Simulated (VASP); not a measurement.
# NiPt: relaxation of cell and atoms with PBE

Crystal: NiPt.

```
Ni Pt
1.0
     1.22707    0.76060    4.17515
    -1.34234    0.88611    4.18885
     0.05105   -1.66622    4.18560
Ni Pt
1 1
Direct
  0.99999 0.99816 0.00347
  0.50001 0.50184 0.49653
```

The cell comes from a database or a generator and needn't be the stable form of this composition.

The cell isn't the ideal one: cell sheared at random, sigma 0.06, atoms nudged by 0.01 Å.

* Program: VASP 6.6.1
* Task: relaxation of cell and atoms
* Functional: PBE
* Potentials or basis: VASP PAW PBE potentials, release 64 (Ni, Pt)
* Cutoff: 600 eV
* k mesh: 9 × 8 × 8
* Occupations: methfessel-paxton, width 0.1 eV
* Spin: collinear spin, ferromagnetic start
* Starting moments: [1.0, 0.0] μB
* Further INCAR settings: ALGO = Fast; EDIFF = 1e-06; IBRION = 2; EDIFFG = -0.01; NSW = 40; ISIF = 3

```yaml
Relaxed_volume: 13.57 Å³/atom
Relaxed_cell: a = 4.513 Å, b = 4.527 Å, c = 4.530 Å, α = 35.10°, β = 34.91°, γ = 34.91°
Space_group_after_relaxing_to_0.05_Å: R-3m (No. 166)
Energy_gained_by_relaxing: 71.4 meV/atom
Ionic_steps: 14
Pressure_after_relaxing: -0.1 GPa
Band_gap_on_the_k_mesh: none (metal or under the smearing width)
Net_moment: 1.08 μB per cell
Site_moments: Ni +0.82; Pt +0.28 μB
Valence_electrons_inside_the_program's_atomic_spheres: Ni 9.13; Pt 9.38
```

Forces in eV/Å, atoms in the order of the input:
```
Ni   0.000  0.000  0.002
Pt   0.000  0.000 -0.002
```

Stress tensor (GPa, compression positive):
```
-0.08  0.05 -0.06
 0.05 -0.10  0.03
-0.06  0.03 -0.02
```

The path:
```csv
step,energy change (eV),largest force (eV/Å),pressure (GPa),volume (Å³)
1,0.0000,0.1639,6.50,26.70
2,-0.0566,0.0295,-10.38,28.78
3,-0.0854,0.0491,-4.93,27.96
4,-0.1222,0.0443,2.04,26.91
5,-0.1228,0.0379,1.49,27.01
6,-0.1377,0.0310,0.63,27.09
7,-0.1381,0.0301,0.52,27.10
8,-0.1419,0.0085,-0.75,27.26
9,-0.1419,0.0082,-0.95,27.28
10,-0.1420,0.0087,1.14,27.02
11,-0.1425,0.0083,0.05,27.14
12,-0.1425,0.0078,0.14,27.14
13,-0.1427,0.0016,0.00,27.14
14,-0.1427,0.0021,-0.07,27.15
```

Final structure:
```cif
data_structure
_symmetry_space_group_name_H-M 'P 1'
_symmetry_Int_Tables_number 1
_cell_length_a 4.5127
_cell_length_b 4.5274
_cell_length_c 4.5298
_cell_angle_alpha 35.103
_cell_angle_beta 34.908
_cell_angle_gamma 34.914
_cell_volume 27.15
loop_
_atom_site_label
_atom_site_type_symbol
_atom_site_fract_x
_atom_site_fract_y
_atom_site_fract_z
_atom_site_occupancy
Ni1 Ni 0.00006 0.99973 0.00020 1
Pt1 Pt 0.49994 0.50027 0.49980 1
```

Levels at points of the mesh, in eV from the Fermi level:
Spin up:
| k point | band 9 | band 10 | band 11 | band 12 | band 13 | band 14 |
| --- | --- | --- | --- | --- | --- | --- |
| (0.00, 0.00, 0.00) | -1.30 | -0.37 | -0.36 | 0.08 | 6.24 | 15.34 |
| (0.00, 0.50, 0.00) | -0.84 | 0.24 | 1.43 | 3.39 | 6.85 | 8.89 |
| (0.00, 0.00, 0.50) | -0.84 | 0.24 | 1.43 | 3.39 | 6.87 | 8.91 |
| (0.00, 0.50, 0.50) | -0.35 | -0.11 | 0.32 | 2.15 | 5.48 | 9.12 |
Spin down:
| k point | band 7 | band 8 | band 9 | band 10 | band 11 | band 12 |
| --- | --- | --- | --- | --- | --- | --- |
| (0.00, 0.00, 0.00) | -1.67 | -0.77 | -0.72 | 0.06 | 0.35 | 0.36 |
| (0.00, 0.50, 0.00) | -1.64 | -0.86 | 0.05 | 0.46 | 1.91 | 3.52 |
| (0.00, 0.00, 0.50) | -1.64 | -0.86 | 0.05 | 0.46 | 1.90 | 3.52 |
| (0.00, 0.50, 0.50) | -0.03 | 0.14 | 0.28 | 0.60 | 0.68 | 2.15 |

Wall time 88 min on 1 thread of Intel(R) Xeon(R) Platinum 8375C CPU @ 2.90GHz (Ice Lake) (shared host), peak memory 0.5 GiB.

Spin-orbit coupling is left out, which matters for the levels of Pt.
